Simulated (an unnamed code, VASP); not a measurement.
# Cross-check of TlNiF3 between VASP and the unnamed code

Aim: how closely do two programs agree when they are given the same cell, functional and k mesh? The two relaxations start from unlike cells of this crystal (the structure described is the unnamed code's start), so only their ends are compared.

Method: plane waves, with VASP 6.6.1 beside it; PBE with D4 and BLYP with D3(BJ), in the unnamed code.

## Step 1: The structure

Symmetry: Pm-3m, No. 221, cubic system. The conventional cell has a = 4.087 Å, b = 4.087 Å, c = 4.087 Å, α = 90.00°, β = 90.00°, γ = 90.00°. Nearest to Tl lie 12 F at 2.89 Å. Ni has 6 F at 2.04 Å nearest. Nearest to F lie 2 Ni at 2.04 Å. Farther neighbours and most contacts between anions are not listed.

## Step 2: unnamed code: relaxation of cell and atoms, PBE with D4

The unnamed code runs on its default PAW (the set named soft_2) files.

The relaxed volume is the usual yardstick between codes: in a stiff, nearly cubic crystal its relative difference is about their pressure difference at one cell divided by the bulk modulus.

input.yaml

```yaml
crystal:
  lattice:
    - [4.0873575233, 0.0, 0.0]
    - [0.0, 4.0873575233, 0.0]
    - [0.0, 0.0, 4.0873575233]
  atoms:
    - { symbol: Tl, position: [0.5, 0.5, 0.5] }
    - { symbol: Ni, position: [0.0, 0.0, 0.0], spin: 2.0 }
    - { symbol: F, position: [0.5, 0.0, 0.0] }
    - { symbol: F, position: [0.0, 0.5, 0.0] }
    - { symbol: F, position: [0.0, 0.0, 0.5] }
kpoints:
  mp_grid: { grid: [6, 6, 6] }
hamiltonian:
  xc: pbe
  dispersion: d4
scf:
  occupations: { method: gaussian, width: 0.02 }
output:
  forces: true
  stress: true
  eigenvalues: true
  populations: true
magnetization:
  spin_polarized: true
relax:
  adjacent_minimum: "off"
  f_tol: 0.005
  max_steps: 60
  cell: { stress_tol: 0.03 }
```

Run with:

```bash
$ dft run input.yaml --threads 4 --pin off --max-ram 16384MiB --backend cpu --events-out ev --progress --plain --runs-dir out
```

Numbers of over 12 decimals in the logs are rounded to 6 here.

Log:

```text
Engine: dft, aarch64-unknown-linux-gnu
Pseudopotentials: kind: paw
Pseudopotential: Tl, paw, valence charge 13, recommended cutoff 420 eV (normal), Tl.paw
Pseudopotential: Ni, paw, valence charge 18, recommended cutoff 420 eV (normal), Ni.paw
Pseudopotential: F, paw, valence charge 7, recommended cutoff 420 eV (normal), F.paw
Functional definition: PBE
  parameter kappa = 0.804
  parameter beta = 0.066725
  exchange = pbe_x(kappa = kappa, mu = beta*pi^2/3)
  correlation = pbe_c(beta = beta)
Crystal: 5 atoms, lattice volume = 68.285 Å³
Basis set: ecut = 420 eV, 1357 PW (Γ), exchange–correlation on 60×60×60 points (8 copies of the dense FFT grid, shifted against one another)
Bands: 33, of which v1, the nominal top of the filled ones, is band 26 counted from 1 (25 counted from 0)
Symmetry: 48 space group operations
Space group: Pm-3m (ITA 221), of the structure as read, at distance tolerance 4.1e-5 Å
Magnetic group: BNS 221.92 (UNI 1594), of the structure as read, at distance tolerance 4.1e-5 Å
k-points: 20 of 216
Non-local potential: Tl, projectors of the file, l = 0: 2, l = 1: 2, l = 2: 2, l = 3: 1
Non-local potential: Ni, projectors of the file, l = 0: 3, l = 1: 2, l = 2: 3, l = 3: 1
Non-local potential: F, projectors of the file, l = 0: 2, l = 1: 2, l = 2: 1
PAW form: soft (Blöchl's): semilocal exchange-correlation on the pseudo side does not see the compensation charge
PAW one-centre angular grid: Tl, 590 points (default); XC on 64 Gauss nodes
PAW one-centre angular grid: Ni, 590 points (default); XC on 64 Gauss nodes
PAW one-centre angular grid: F, 110 points (default); XC on 64 Gauss nodes
Initial density: superposition of atomic densities (chi_scale 0.1, normalization cell, long waves kept (reshape's long-wave potential 0.05 eV rms))
Starting moments: Σ|m| = 2 μB on 1 of 5 sites
Initial wavefunctions: pseudopotential atomic-orbital guess
Functional: x = pbe(κ = 0.804, μ = 0.219515), c = pbe(β = 0.066725)
SCF iter   1: F=—  HF=-19716.656948 eV  |F-HF|=—  |Δ(HF+E_count)|=         —  Δρ=2.21e-1 (↑1.15e-1 ↓2.21e-1)  dr2=5.77e1  dr2_m=2.77e0  M=1.194 μB ∫|m|=1.198 μB  β_m=0.30  ethr=3.10e-3  ⟨swp⟩=6.8  Hψ=5394  notcnv=0
Mixer restart at iter 1: flushing history
preconditioner: auto → Kerker (q_TF=auto, 2.607 Å⁻¹)  [metal: Δε(μ)=0.001 eV  Ē_g=14.358 eV  σ=0.020 eV  W_gap=0.03  n_scr=18 (ndim 8)  ℏωp=29.8 eV  f_vac=0.000  D(μ)=7.86/eV (n_scr^D=92)]
spin=Collinear: Kerker preconditioning applied to the charge; magnetization (m = ρ↑ − ρ↓) channel mixes plain (no charge-response kernel on spin).
SCF iter   2: F=—  HF=-19711.549484 eV  |F-HF|=—  |Δ(HF+E_count)|=    5.11e0  Δρ=5.43e-2 (↑3.01e-2 ↓5.43e-2)  dr2=4.42e0  dr2_m=2.48e-1  M=1.735 μB ∫|m|=1.744 μB  β_m=0.33  ethr=3.10e-3  ⟨swp⟩=3.7  Hψ=3390  notcnv=0  defer=88
preconditioner: auto → Resta (q_TF=auto, 2.607 Å⁻¹)  ε∞=5.1  [insulator: Δε(μ)=0.024 eV  Ē_g=14.695 eV  σ=0.020 eV  W_gap=0.57  n_scr=18 (ndim 8)  ℏωp=29.8 eV  f_vac=0.000  D(μ)=4.61/eV (n_scr^D=56)  ε∞_Penn≈5.1]
spin=Collinear: Resta preconditioning applied to the charge; magnetization (m = ρ↑ − ρ↓) channel mixes plain (no charge-response kernel on spin).
SCF iter   3: F=—  HF=-19710.662320 eV  |F-HF|=—  |Δ(HF+E_count)|=   8.87e-1  Δρ=3.39e-2 (↑2.15e-2 ↓3.39e-2)  dr2=1.52e0  dr2_m=1.52e-1  M=1.843 μB ∫|m|=1.858 μB  β_m=0.56  ethr=3.10e-3  ⟨swp⟩=2.7  Hψ=2542  notcnv=0  defer=86
SCF iter   4: F=—  HF=-19710.309695 eV  |F-HF|=—  |Δ(HF+E_count)|=   3.53e-1  Δρ=2.36e-2 (↑6.94e-3 ↓2.36e-2)  dr2=2.63e-1  dr2_m=7.50e-2  M=2.000 μB ∫|m|=2.028 μB  β_m=0.59  ethr=2.91e-3  ⟨swp⟩=2.2  Hψ=2579  notcnv=0  defer=86
SCF iter   5: F=—  HF=-19710.304539 eV  |F-HF|=—  |Δ(HF+E_count)|=         —  Δρ=1.26e-2 (↑3.98e-3 ↓1.26e-2)  dr2=1.07e-1  dr2_m=2.21e-2  M=2.000 μB ∫|m|=2.031 μB  β_m=0.59  ethr=5.06e-4  ⟨swp⟩=2.1  Hψ=2091  notcnv=0  defer=84
Mixer restart at iter 5: flushing history
SCF iter   6: F=—  HF=-19710.304213 eV  |F-HF|=—  |Δ(HF+E_count)|=   3.26e-4  Δρ=4.16e-3 (↑4.16e-3 ↓2.57e-3)  dr2=1.55e-2  dr2_m=2.85e-3  M=2.000 μB ∫|m|=2.030 μB  β_m=0.62  ethr=2.05e-4  ⟨swp⟩=2.5  Hψ=2114  notcnv=0  defer=84
SCF iter   7: F=—  HF=-19710.298726 eV  |F-HF|=—  |Δ(HF+E_count)|=   5.49e-3  Δρ=3.93e-3 (↑1.45e-3 ↓3.93e-3)  dr2=1.60e-2  dr2_m=1.21e-3  M=2.000 μB ∫|m|=2.031 μB  β_m=0.61  ethr=2.98e-5  ⟨swp⟩=2.5  Hψ=2922  notcnv=0  defer=84
SCF iter   8: F=—  HF=-19710.294540 eV  |F-HF|=—  |Δ(HF+E_count)|=   4.19e-3  Δρ=9.06e-4 (↑6.24e-4 ↓9.06e-4)  dr2=1.01e-3  dr2_m=3.11e-5  M=2.000 μB ∫|m|=2.030 μB  β_m=0.68  ethr=2.98e-5  ⟨swp⟩=2.5  Hψ=2180  notcnv=0  defer=84
SCF iter   9: F=—  HF=-19710.294512 eV  |F-HF|=—  |Δ(HF+E_count)|=   2.79e-5  Δρ=4.01e-4 (↑2.45e-4 ↓4.01e-4)  dr2=2.75e-4  dr2_m=1.32e-5  M=2.000 μB ∫|m|=2.030 μB  β_m=0.80  ethr=1.94e-6  ⟨swp⟩=2.1  Hψ=2453  notcnv=0  defer=84
[...]
SCF 10 converged in 5 iterations: F = -19710.468712 eV  dr2 = 1.62e-8
relax step  10: F+E_penalty+E_count = -19710.46871186 eV  Δ(F+E_penalty+E_count) = +2.096e-4 eV  max|allowed force component| = 3.444e-29 eV/Å  Δτ_max = 0.0000 Å  P = +0.015 GPa  Ω = 71.279 Å³  energy of the carried Pulay correction = -2.967e-4 eV  (5 SCF iters, dr2 threshold 2.37e-7 eV, accepted)
iter 1 solved again at ethr=1.01e-7 eV; its pass at ethr=3.10e-3 eV (dr2=5.25e-5 eV) is discarded
SCF iter   1: F=—  HF=-19710.468358 eV  |F-HF|=—  |Δ(HF+E_count)|=         —  Δρ=1.13e-4 (↑2.86e-5 ↓1.13e-4)  dr2=3.03e-7  dr2_m=1.16e-6  M=2.000 μB ∫|m|=2.030 μB  β_m=0.65  ethr=1.01e-7  ⟨swp⟩=3.0  Hψ=9058  notcnv=0
preconditioner: auto → Resta (q_TF=auto, 2.589 Å⁻¹)  ε∞=5.1  [insulator: Δε(μ)=0.699 eV  Ē_g=14.367 eV  σ=0.020 eV  W_gap=1.00  n_scr=18 (ndim 8)  ℏωp=29.2 eV  f_vac=0.021  D(μ)=0.00/eV (n_scr^D=0)  ε∞_Penn≈5.1]
spin=Collinear: Resta preconditioning applied to the charge; magnetization (m = ρ↑ − ρ↓) channel mixes plain (no charge-response kernel on spin).
SCF iter   2: F=—  HF=-19710.468691 eV  |F-HF|=—  |Δ(HF+E_count)|=   3.32e-4  Δρ=4.00e-5 (↑1.06e-5 ↓4.00e-5)  dr2=4.29e-8  dr2_m=1.43e-7  M=2.000 μB ∫|m|=2.030 μB  β_m=0.65  ethr=5.82e-10  ⟨swp⟩=2.2  Hψ=1826  notcnv=0
SCF iter   3: F=—  HF=-19710.468738 eV  |F-HF|=—  |Δ(HF+E_count)|=   4.73e-5  Δρ=7.88e-7 (↑7.88e-7 ↓6.69e-7)  dr2=8.70e-10  dr2_m=1.16e-11  M=2.000 μB ∫|m|=2.030 μB  β_m=0.74  ethr=8.26e-11  ⟨swp⟩=2.0  Hψ=1871  notcnv=0
SCF iter   4: F=—  HF=-19710.468738 eV  |F-HF|=—  |Δ(HF+E_count)|=   2.15e-7  Δρ=3.96e-7 (↑3.50e-7 ↓3.96e-7)  dr2=3.37e-10  dr2_m=2.87e-12  M=2.000 μB ∫|m|=2.030 μB  β_m=0.69  ethr=1.67e-12  ⟨swp⟩=2.0  Hψ=2360  notcnv=0
SCF iter   5: F=—  HF=-19710.468738 eV  |F-HF|=—  |Δ(HF+E_count)|=  5.46e-11  Δρ=2.22e-7 (↑1.63e-7 ↓2.22e-7)  dr2=6.81e-11  dr2_m=1.16e-12  M=2.000 μB ∫|m|=2.030 μB  β_m=0.69  ethr=1.00e-12  ⟨swp⟩=2.0  Hψ=2289  notcnv=0
SCF iter   6: F=-19710.468738 eV  HF=-19710.468738 eV  |F-HF|=2.18e-11  |Δ(HF+E_count)|=  7.28e-12  Δρ=8.21e-8 (↑8.21e-8 ↓5.36e-8)  dr2=7.90e-12  dr2_m=2.41e-13  M=2.000 μB ∫|m|=2.030 μB  ethr=1.00e-12  ⟨swp⟩=4.0  Hψ=5870  notcnv=0
WARN: dispersion: an atom stands within reach of a switch of its C6 between two reference coordination numbers of its element: through that C6 alone, e_disp changes by 0.025 eV or more while the distances to its neighbours run over a stretch of 0.05 Å that contains this geometry (sites counted from 0 in the run's list of atoms or, in a supercell that it derives, in that cell's: here a list of 5) — site 0 (Tl): coordination number 0.978 (about 0.60 to 1.35 with every neighbour 0.05 Å farther or nearer), switch near 1.283 between the references 0.832 (weight 0.96) and 1.735 (weight 0.04), e_disp changing by some 0.17 eV. [rest of the remark cut]
SCF 11 converged in 6 iterations: F = -19710.468738 eV  dr2 = 7.90e-12
relax step  11: F+E_penalty+E_count = -19710.46873763 eV  Δ(F+E_penalty+E_count) = -2.576e-5 eV  max|allowed force component| = 2.494e-29 eV/Å  Δτ_max = 0.0000 Å  P = +0.018 GPa  Ω = 71.279 Å³  stress off target by 1.85e-2 GPa  SCF on the basis re-selected at this cell (its energy is not comparable with the rows above)  (6 SCF iters)
basis re-selected at this cell: Δ(F+E_penalty+E_count) = -2.576e-5 eV, ΔP = +0.003 GPa vs the last step (what re-selecting the basis moved, of the pressure what is left beyond the Pulay correction that the steps carried, after the strain that the cell walked since its last selection, with what the two solves' SCF thresholds leave and, on support functions, any second-order correction that the steps lacked; it is no m [...]
SCF converged after 6 iterations
Magnetization: 2.0000 μB (27.0000 up, 25.0000 down)
Absolute magnetization: 2.0286 μB (∫|ρ↑−ρ↓|, with the PAW one-centre terms)
Spin contamination: 0.0016 ħ² per cell (⟨S²⟩ above its minimum at these occupations)
Per-site moments (μB) at R_I (Å): [(-0.000743422, 1.209379), (1.697879, 0.855160), (0.078960, 0.855160), (0.078960, 0.855160), (0.078960, 0.855160)]
Free energy (F): -19710.468738 eV
Harris-Foulkes:  -19710.468738 eV  (|F-HF|=2.18e-11)
Internal energy: -19710.468738 eV  (E = F + TS)
E sigma→0 (E₀):  -19710.468738 eV
Fermi energy:    7.124783 eV
--- Per-component energies (eV) ---
  E_band       = -540.408054
  E_kinetic    = 1222.514258
  E_local      = -7376.745679  (includes V_loc(G=0)·N_el)
  E_nonlocal   = 1183.183838
  E_hartree    = 2990.362177
  E_xc         = -551.689709
  E_vxc        = -553.335835  (∫ρ·V_xc dr)
  E_paw        = -12396.241875  (= ΣΔE_a)
  E_vpaw       = -996.756197  (= ΣTr[D̂ρ^β])
  E_aug_tail   = 0.007085  (compensation charges beyond the density's cutoff)
  E_ewald      = -4780.547608
  E_disp       = -1.311225  (pairwise vdW)
  E_smearing   = -0.000000  (= −TS)
  E_closure    = -0.000000  (closes the sum)
  Σ components = -19710.468738   (vs F -19710.468738, Δ=0.00e0)
--- Forces (eV/Å), atoms counted from 1 ---
  atom   1  Tl     0.00000000    -0.00000000     0.00000000
  atom   2  Ni    -0.00000000     0.00000000    -0.00000000
  atom   3  F      0.00000000     0.00000000     0.00000000
  atom   4  F      0.00000000    -0.00000000    -0.00000000
  atom   5  F      0.00000000     0.00000000     0.00000000
  max |Σ_I F_I| component: 3.31e-29 eV/Å
--- Stress (GPa, compression-positive) ---
        0.018453      -0.000000      -0.000000
        0.000000       0.018453      -0.000000
       -0.000000      -0.000000       0.018453
  P = ⅓ Tr σ = 0.0185 GPa (0.185 kbar)
--- Band table (eV; the first three rows and the last of 40) ---
  k-point 0 ↑: bands = [... 22 lower, 4.1839, 4.1839, 4.9126, 4.9126, 4.9126, 12.1286, 14.7706, 14.7706, ... 3 higher]
  k-point 1 ↑: bands = [... 22 lower, 4.2554, 4.8731, 4.9118, 5.1028, 5.1028, 12.0320, 14.0722, 14.6928, ... 3 higher]
  k-point 2 ↑: bands = [... 22 lower, 4.9102, 5.0103, 5.3846, 5.3846, 5.6638, 11.0357, 14.3359, 14.5312, ... 3 higher]
  k-point 19 ↓: bands = [... 22 lower, 6.5827, 6.5827, 6.5827, 9.1363, 9.1363, 13.2714, 13.2714, 13.2714, ... 3 higher]
--- Relaxed structure (9 steps of the walk, 7 accepted, 2 SCFs on fresh bases) ---
  F+E_penalty+E_count = -19710.46873763 eV   max|allowed force component| = 2.494e-29 eV/Å   (the final SCF, on the basis selected at the relaxed cell)
  cell:  # Å, volume = 71.2788 Å³
    - [4.146230, 0, 0]
    - [0, 4.146230, 0]
    - [0, 0, 4.146230]
  atoms:
    - { symbol: Tl, position: [0.5, 0.5, 0.5] }
    - { symbol: Ni, position: [0, 0, 0] }
    - { symbol: F, position: [0.5, 0, 0] }
    - { symbol: F, position: [0, 0.5, 0] }
    - { symbol: F, position: [0, 0, 0.5] }
--- Löwdin populations: 5 sites ---
  site symbol       q [e]    m [muB]
     0     Tl     12.5526    -0.0025
     1     Ni     16.6492     1.7149
     2      F      7.5581     0.0947
     3      F      7.5581     0.0947
     4      F      7.5581     0.0947
  spilling = 0.002384 (of n_electrons = 52.000000)
```

The job ended after 28 s (4 threads of Arm Neoverse V1, shared host; peak memory 0.44 GiB).

(Continued in part 2 of 3.)

[Lines on the potential files, build, host, timing and source positions are cut from VASP's logs without a mark.]

[Logs are printed without paths, hosts, clocks, repeated set-up lines and the standing remarks that a program may print on its own settings, such as how far it seeks lower states.]

[Hosts, paths, dates, database ids (printed as entryN), source tags and the programs' standing remarks are cut or masked in the printed files.]

[VASP runs that did not converge can be left out without a line of their own.]
